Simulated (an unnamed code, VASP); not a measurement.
# H23C11 (amorphous polyisobutylene at 460 K): VASP beside the unnamed code

Aim: how closely do two programs agree when they are given the same cell, functional and k mesh? Of the first pair: The structure shown is the start of the unnamed-code relaxation below; VASP solves that cell, so the two are compared at the walk's first step.

Calculated with the unnamed code; plane waves, with VASP 6.6.1 beside it; LDA.

## (1) The structure

The cell holds 136 atoms: 44 C and 92 H. Its edges and angles: a = 10.346 Å, b = 10.308 Å, c = 10.237 Å, α = 89.2°, β = 93.4°, γ = 93.2°. As first built, before any earlier steps moved the atoms or strained the cell (in the runner's words): 2 polyisobutylene chains of 5 units placed at random, at 0.803 g/cm^3; overlaps pushed apart, then 20 ps at 800 K with MMFF94 bonds, angles, torsions, charges and radii (Halgren, J. Comput. Chem. 17, 490 (1996)) in harmonic and 12-6 forms; charges of ions scaled by 0.8. Snapshot after 30 ps at 460 K and fixed volume.

## (2) the unnamed code: relaxation, LDA

The unnamed code runs on its default PAW (the set named soft_2) files.

The two programs are compared at the cell with which this relaxation starts, whose forces are those of its first step.

Input file input.yaml:

```yaml
crystal:
  lattice:
    - [10.33731, -0.28964, -0.30185]
    - [-0.29254, 10.30352, 0.06978]
    - [-0.30487, 0.06978, 10.23267]
  atoms:
    - { symbol: C, position: [0.78476, 0.66019, 0.96458] }
    - { symbol: C, position: [0.91509, 0.73605, 0.97441] }
    - { symbol: C, position: [0.98951, 0.73387, 0.1084] }
    - { symbol: C, position: [0.9035, 0.78745, 0.20882] }
    - { symbol: C, position: [0.11046, 0.82482, 0.10344] }
    - { symbol: C, position: [0.02034, 0.59723, 0.15705] }
    - { symbol: C, position: [0.11753, 0.51087, 0.09738] }
    - { symbol: C, position: [0.08943, 0.49082, 0.95133] }
    - { symbol: C, position: [0.25844, 0.56567, 0.11551] }
    - { symbol: C, position: [0.11827, 0.38016, 0.17272] }
    - { symbol: C, position: [0.99525, 0.29268, 0.19745] }
    - { symbol: C, position: [0.90645, 0.27816, 0.07401] }
    - { symbol: C, position: [0.04505, 0.15892, 0.23001] }
    - { symbol: C, position: [0.93195, 0.342, 0.3194] }
    - { symbol: C, position: [0.78951, 0.30828, 0.34871] }
    - { symbol: C, position: [0.69493, 0.36764, 0.24744] }
    - { symbol: C, position: [0.75668, 0.16292, 0.35371] }
    - { symbol: C, position: [0.75864, 0.37215, 0.47754] }
    - { symbol: C, position: [0.84278, 0.36763, 0.60607] }
    - { symbol: C, position: [0.96309, 0.46152, 0.60722] }
    - { symbol: C, position: [0.88411, 0.23288, 0.64314] }
    - { symbol: C, position: [0.75688, 0.41093, 0.71165] }
    - { symbol: H, position: [0.73789, 0.6669, 0.86497] }
    - { symbol: H, position: [0.71575, 0.69626, 0.03246] }
    - { symbol: H, position: [0.79425, 0.55574, 0.98627] }
    - { symbol: H, position: [0.89983, 0.83952, 0.94998] }
    - { symbol: H, position: [0.97823, 0.70334, 0.89919] }
    - { symbol: H, position: [0.95954, 0.80318, 0.30333] }
    - { symbol: H, position: [0.81805, 0.72094, 0.22724] }
    - { symbol: H, position: [0.86637, 0.88166, 0.17522] }
[... 100 atom lines left out ...]
    - { symbol: H, position: [0.79616, 0.72678, 0.64646] }
    - { symbol: H, position: [0.76678, 0.65896, 0.48713] }
    - { symbol: H, position: [0.84288, 0.8179, 0.5054] }
    - { symbol: H, position: [0.67021, 0.91951, 0.70932] }
    - { symbol: H, position: [0.56287, 0.99408, 0.59117] }
    - { symbol: H, position: [0.73272, 0.99399, 0.56603] }
kpoints:
  mp_grid: { grid: [1, 1, 1] }
hamiltonian:
  xc: lda
scf:
  occupations: { method: fixed }
output:
  forces: true
  eigenvalues: true
  stress: true
relax:
  f_tol: 0.05
  max_steps: 70
```

Launch:

```sh
$ dft run input.yaml --threads 4 --pin off --max-ram 8192MiB --backend cpu --events-out ev --progress --plain --runs-dir out
```

Numbers of over 12 decimals in the logs are rounded to 6 here.

The program printed:

```text
Warning: output.stress: scf.convergence.dr2_threshold = 1e-7 eV (the SCF's general default) is looser than the 1.08e-8 eV advised for a printed stress (1e-10 eV for each atom of the cell: 136, of which 108 are counted). What an SCF threshold leaves in a stress goes as its square root, and in the free energy as the threshold itself, and one threshold admits the most on a small cell: [figures from the program's tests c [...]
Engine: dft, x86_64-unknown-linux-gnu
Pseudopotentials: kind: paw
Pseudopotential: C, paw, valence charge 4, recommended cutoff 420 eV (normal), C.paw
Pseudopotential: H, paw, valence charge 1, recommended cutoff 420 eV (normal), H.paw
Functional definition: SPW92
  exchange = slater_x
  correlation = pw_c
Crystal: 136 atoms, lattice volume = 1088.035 Å³
Basis set: ecut = 420 eV, 21277 PW (Γ)
Bands: 270, of which v1, the nominal top of the filled ones, is band 134 counted from 1 (133 counted from 0)
Symmetry: 1 space group operations
Space group: P1 (ITA 1), of the structure as read, at distance tolerance 1.0e-4 Å
k-points: 1
Non-local potential: C, projectors of the file, l = 0: 2, l = 1: 2, l = 2: 1
Non-local potential: H, projectors of the file, l = 0: 2, l = 1: 1
PAW form: soft (Blöchl's): semilocal exchange-correlation on the pseudo side does not see the compensation charge
PAW frozen core: C, regenerated for the run's functional, and the local potential with it (the file was generated under x = pbe(κ = 0.804, μ = 0.219515), c = pbe(β = 0.066725))
PAW one-centre angular grid: C, 110 points (default); XC on 64 Gauss nodes
PAW one-centre angular grid: H, 110 points (default); XC on 64 Gauss nodes
Initial density: superposition of atomic densities (neutral atoms: chi_scale 0, normalization atom), corrected by the library's trained network
Initial wavefunctions: pseudopotential atomic-orbital guess
Functional: x = slater, c = lda
SCF iter   1: F=—  HF=-12145.656743 eV  |F-HF|=—  |Δ(HF+E_count)|=         —  Δρ=9.22e-3  dr2=6.06e-1  ethr=1.77e-3  ⟨swp⟩=4.0  Hψ=918  notcnv=0  defer=131
preconditioner: auto → Resta (q_TF=auto, 2.160 Å⁻¹)  ε∞=2.4  [insulator: Δε(μ)=5.044 eV  Ē_g=15.504 eV  n_scr=184 (ndim 8)  ℏωp=18.4 eV  f_vac=0.167  ε∞_Penn≈2.4]
SCF iter   2: F=—  HF=-12145.498279 eV  |F-HF|=—  |Δ(HF+E_count)|=   1.58e-1  Δρ=4.25e-3  dr2=1.25e-1  ethr=2.26e-4  ⟨swp⟩=2.0  Hψ=313  notcnv=0  defer=134
SCF iter   3: F=—  HF=-12145.465413 eV  |F-HF|=—  |Δ(HF+E_count)|=   3.29e-2  Δρ=9.74e-4  dr2=9.10e-3  ethr=4.65e-5  ⟨swp⟩=2.0  Hψ=245  notcnv=0  defer=134
SCF iter   4: F=—  HF=-12145.465176 eV  |F-HF|=—  |Δ(HF+E_count)|=   2.37e-4  Δρ=2.32e-4  dr2=5.36e-4  ethr=3.39e-6  ⟨swp⟩=2.0  Hψ=406  notcnv=0  defer=134
SCF iter   5: F=—  HF=-12145.465544 eV  |F-HF|=—  |Δ(HF+E_count)|=   3.68e-4  Δρ=7.09e-5  dr2=8.53e-5  ethr=2.00e-7  ⟨swp⟩=2.0  Hψ=248  notcnv=0  defer=134
SCF iter   6: F=-12145.465598 eV  HF=-12145.465586 eV  |F-HF|=1.27e-5  |Δ(HF+E_count)|=   4.22e-5  Δρ=1.84e-5  dr2=8.34e-6  ethr=2.33e-8  ⟨swp⟩=16.0  Hψ=1881  notcnv=0
SCF 1 converged in 6 iterations: F = -12145.465598 eV  dr2 = 8.34e-6
  greatest PAW one-centre occupation: 0.654 electrons in one spin orbital (limit 2), on the C atom at site 12 (counted from 0), in its partial waves of l = 0
relax step   1: F+E_penalty+E_count = -12145.46559847 eV  Δ(F+E_penalty+E_count) = +0.000e0 eV  max|allowed force component| = 3.235e-1 eV/Å  Δτ_max = 0.0000 Å  (6 SCF iters, dr2 threshold 6.25e-5 eV, accepted)
Initial density: handed on by an earlier stage of this run
Initial wavefunctions: those handed on with the density
iter 1 solved again at ethr=6.35e-5 eV; its pass at ethr=3.10e-3 eV (dr2=1.70e-1 eV) is discarded
SCF iter   1: F=—  HF=-12145.585828 eV  |F-HF|=—  |Δ(HF+E_count)|=         —  Δρ=5.38e-3  dr2=1.74e-1  ethr=6.35e-5  ⟨swp⟩=1.0  Hψ=741  notcnv=0  defer=130
preconditioner: auto → Resta (q_TF=auto, 2.160 Å⁻¹)  ε∞=2.4  [insulator: Δε(μ)=5.177 eV  Ē_g=15.564 eV  n_scr=184 (ndim 8)  ℏωp=18.4 eV  f_vac=0.167  ε∞_Penn≈2.4]
[...]
- { symbol: H, position: [0.867697, 0.881941, 0.176726] }
    - { symbol: H, position: [0.171860, 0.817329, 0.195805] }
    - { symbol: H, position: [0.167632, 0.804421, 0.021862] }
    - { symbol: H, position: [0.081739, 0.926327, 0.094719] }
    - { symbol: H, position: [0.925130, 0.541477, 0.156598] }
    - { symbol: H, position: [0.051567, 0.607047, 0.262256] }
    - { symbol: H, position: [0.141413, 0.409773, 0.917168] }
    - { symbol: H, position: [0.120576, 0.578446, 0.895394] }
    - { symbol: H, position: [0.984384, 0.470619, 0.923485] }
    - { symbol: H, position: [0.281062, 0.590879, 0.218169] }
    - { symbol: H, position: [0.321647, 0.492735, 0.086379] }
    - { symbol: H, position: [0.273573, 0.653367, 0.054598] }
    - { symbol: H, position: [0.166908, 0.399139, 0.269414] }
    - { symbol: H, position: [0.182833, 0.320794, 0.120061] }
    - { symbol: H, position: [0.859467, 0.368226, 0.043686] }
    - { symbol: H, position: [0.830354, 0.201179, 0.083960] }
    - { symbol: H, position: [0.964702, 0.250739, 0.991764] }
    - { symbol: H, position: [0.965578, 0.088867, 0.255921] }
    - { symbol: H, position: [0.117887, 0.163868, 0.311739] }
    - { symbol: H, position: [0.089458, 0.120225, 0.144068] }
    - { symbol: H, position: [0.993735, 0.307351, 0.402767] }
    - { symbol: H, position: [0.944265, 0.448484, 0.322631] }
    - { symbol: H, position: [0.723411, 0.471114, 0.230548] }
    - { symbol: H, position: [0.693209, 0.317901, 0.152790] }
[...]
- { symbol: C, position: [0.610495, 0.944927, 0.976951] }
    - { symbol: C, position: [0.588541, 0.088313, 0.972155] }
    - { symbol: C, position: [0.447147, 0.125889, 0.960222] }
    - { symbol: C, position: [0.449439, 0.272531, 0.970535] }
    - { symbol: C, position: [0.379036, 0.066457, 0.076257] }
    - { symbol: C, position: [0.388428, 0.073484, 0.828697] }
    - { symbol: C, position: [0.259785, 0.115212, 0.765060] }
    - { symbol: C, position: [0.152374, 0.101864, 0.860089] }
    - { symbol: C, position: [0.269153, 0.255820, 0.716660] }
    - { symbol: C, position: [0.222153, 0.038651, 0.638391] }
    - { symbol: C, position: [0.214874, 0.889606, 0.623582] }
    - { symbol: C, position: [0.130797, 0.863925, 0.498760] }
    - { symbol: C, position: [0.148006, 0.822975, 0.736103] }
    - { symbol: C, position: [0.352828, 0.847144, 0.608632] }
    - { symbol: C, position: [0.389188, 0.709422, 0.578157] }
    - { symbol: C, position: [0.338866, 0.608044, 0.674955] }
    - { symbol: C, position: [0.342097, 0.665165, 0.441656] }
    - { symbol: C, position: [0.537981, 0.706863, 0.594171] }
    - { symbol: C, position: [0.632266, 0.806938, 0.532034] }
    - { symbol: C, position: [0.599900, 0.832392, 0.387783] }
    - { symbol: C, position: [0.764221, 0.749223, 0.544893] }
    - { symbol: C, position: [0.647285, 0.935237, 0.604192] }
[...]
- { symbol: H, position: [0.510385, 0.884902, 0.370762] }
    - { symbol: H, position: [0.587707, 0.741041, 0.332432] }
    - { symbol: H, position: [0.792582, 0.726669, 0.648170] }
    - { symbol: H, position: [0.764182, 0.658496, 0.489039] }
    - { symbol: H, position: [0.839616, 0.817431, 0.507122] }
    - { symbol: H, position: [0.667629, 0.919301, 0.710133] }
    - { symbol: H, position: [0.561624, 0.993690, 0.591569] }
    - { symbol: H, position: [0.729994, 0.993919, 0.567132] }
```

It took 20 s on 4 threads of Intel Xeon Platinum 8259CL at 2.50GHz (Skylake/Cascade Lake), shared host; peak memory 1.1 GiB.

Reading the cycles: dr2 is the Hartree energy of the density residual (eV), the measure of convergence; HF is the Harris–Foulkes estimate of the energy, which meets the free energy F at convergence.

## (3) VASP: single point, LDA, start cell, pair 1

The same cell, functional (in two slightly different forms) and mesh now go to VASP, with its own data sets.

Lines of VASP's logs that name or quote its potential files are left out.

Input file INCAR:

```
SYSTEM = H23C11
PREC = Accurate
ENCUT = 520
EDIFF = 1E-06
NELM = 120
ISMEAR = 0
SIGMA = 0.01
LREAL = Auto
ALGO = Normal
GGA = CA
NBANDS = 229
LORBIT = 11
LWAVE = .FALSE.
LCHARG = .FALSE.
ISIF = 2
LASPH = .TRUE.
GGA_COMPAT = .FALSE.
EFERMI = MIDGAP
```

Input file POSCAR:

```
H23C11
1.0
   10.3373100000     -0.2896400000     -0.3018500000
   -0.2925400000     10.3035200000      0.0697800000
   -0.3048700000      0.0697800000     10.2326700000
C H
44 92
Direct
    0.7847595959      0.6601908372      0.9645783131
    0.9150925193      0.7360545499      0.9744141842
    0.9895062240      0.7338692758      0.1083952728
    0.9034965051      0.7874510230      0.2088186258
    0.1104571547      0.8248224533      0.1034417587
    0.0203431228      0.5972262936      0.1570524722
    0.1175293087      0.5108687336      0.0973771070
    0.0894253555      0.4908242397      0.9513297437
    0.2584420515      0.5656702878      0.1155063400
    0.1182676311      0.3801616088      0.1727184994
    0.9952506438      0.2926753825      0.1974453900
    0.9064480464      0.2781553604      0.0740082170
    0.0450516006      0.1589164377      0.2300093364
    0.9319470990      0.3420036290      0.3194027774
    0.7895084560      0.3082772168      0.3487067934
    0.6949282086      0.3676425516      0.2474437251
    0.7566763672      0.1629231187      0.3537135456
    0.7586360049      0.3721454879      0.4775416354
    0.8427841154      0.3676328327      0.6060726053
    0.9630877618      0.4615196343      0.6072220839
    0.8841081941      0.2328810869      0.6431378727
    0.7568773236      0.4109336373      0.7116508664
    0.6132916501      0.9446076059      0.9766470888
    0.5909667329      0.0879491269      0.9728004732
    0.4480326904      0.1252313676      0.9607951808
    0.4499118398      0.2717321158      0.9718425809
    0.3791786838      0.0649384364      0.0763948883
    0.3892296438      0.0732842934      0.8290382852
    0.2595910146      0.1156771413      0.7653511348
    0.1511289349      0.1026960802      0.8604452344
[... 100 atom lines left out ...]
    0.7961644103      0.7267798879      0.6464595777
    0.7667840250      0.6589591889      0.4871330343
    0.8428835990      0.8179016751      0.5053960731
    0.6702077050      0.9195131958      0.7093201056
    0.5628675625      0.9940755396      0.5911687744
    0.7327195043      0.9939930451      0.5660312067
```

Input file KPOINTS:

```
Automatic mesh
0
Gamma
1 1 1
0 0 0
```

Potentials, in the order of the species: C and H (LDA family, release 64).

Launch:

```sh
$ export OMP_NUM_THREADS=3
$ mpirun -np 1 vasp_gam
```

The program printed:

```text
[banner, memory and clock lines left out]
running    1 mpi-ranks, on    1 nodes
[...]
Offloading initialized ...    1 GPUs detected
[...]
LDA part: xc-table for (Slater(with rela. corr.)+CA(PZ))
 , standard interpolation
 POSCAR, INCAR and KPOINTS ok, starting setup
[...]
entering main loop
       N       E                     dE             d eps       ncg     rms          rms(c)
DAV:   1     0.140041520284E+04    0.14004E+04   -0.13419E+05   466   0.107E+03
DAV:   2    -0.685434947594E+03   -0.20859E+04   -0.19747E+04   567   0.247E+02
DAV:   3    -0.862348375718E+03   -0.17691E+03   -0.17528E+03   604   0.717E+01
DAV:   4    -0.866754028975E+03   -0.44057E+01   -0.43924E+01   580   0.130E+01
[...]
DAV:  16    -0.783219692891E+03   -0.92339E-05   -0.19507E-05   572   0.167E-02    0.104E-02
DAV:  17    -0.783219694202E+03   -0.13111E-05   -0.22349E-05   588   0.132E-02    0.473E-03
DAV:  18    -0.783219695165E+03   -0.96216E-06   -0.79866E-06   564   0.599E-03
   1 F= -.78321970E+03 E0= -.78321970E+03  d E =0.000000E+00
```

Hardware: 1 × NVIDIA H100 80GB HBM3 (shared with other runs) with 1 MPI rank × 3 threads of AMD EPYC 7R13 (Zen 3), shared host.

Parts of OUTCAR (step 3):

```text
  FREE ENERGIE OF THE ION-ELECTRON SYSTEM (eV)
  ---------------------------------------------------
  free  energy   TOTEN  =      -783.2196951645 eV

  energy  without entropy=     -783.2196951645  energy(sigma->0) =     -783.21969516
```

The run ends at a pressure of -0.92 GPa, with forces up to 0.28 eV/Å.

(Part 1 of 2 ends here.)

[Lines on the potential files, build, host, timing and source positions are cut from VASP's logs without a mark.]

[Logs are printed without paths, hosts, clocks, repeated set-up lines and the standing remarks that a program may print on its own settings, such as how far it seeks lower states.]

[Hosts, paths, dates, database ids (printed as entryN), source tags and the programs' standing remarks are cut or masked in the printed files.]

[VASP runs that did not converge can be left out without a line of their own.]

[The MMFF94 radii named for the starting cell were scaled by 0.96; in molecules described by MMFF94, hydrogen bound to N, O or S took a small fixed 12-6 site in their place.]
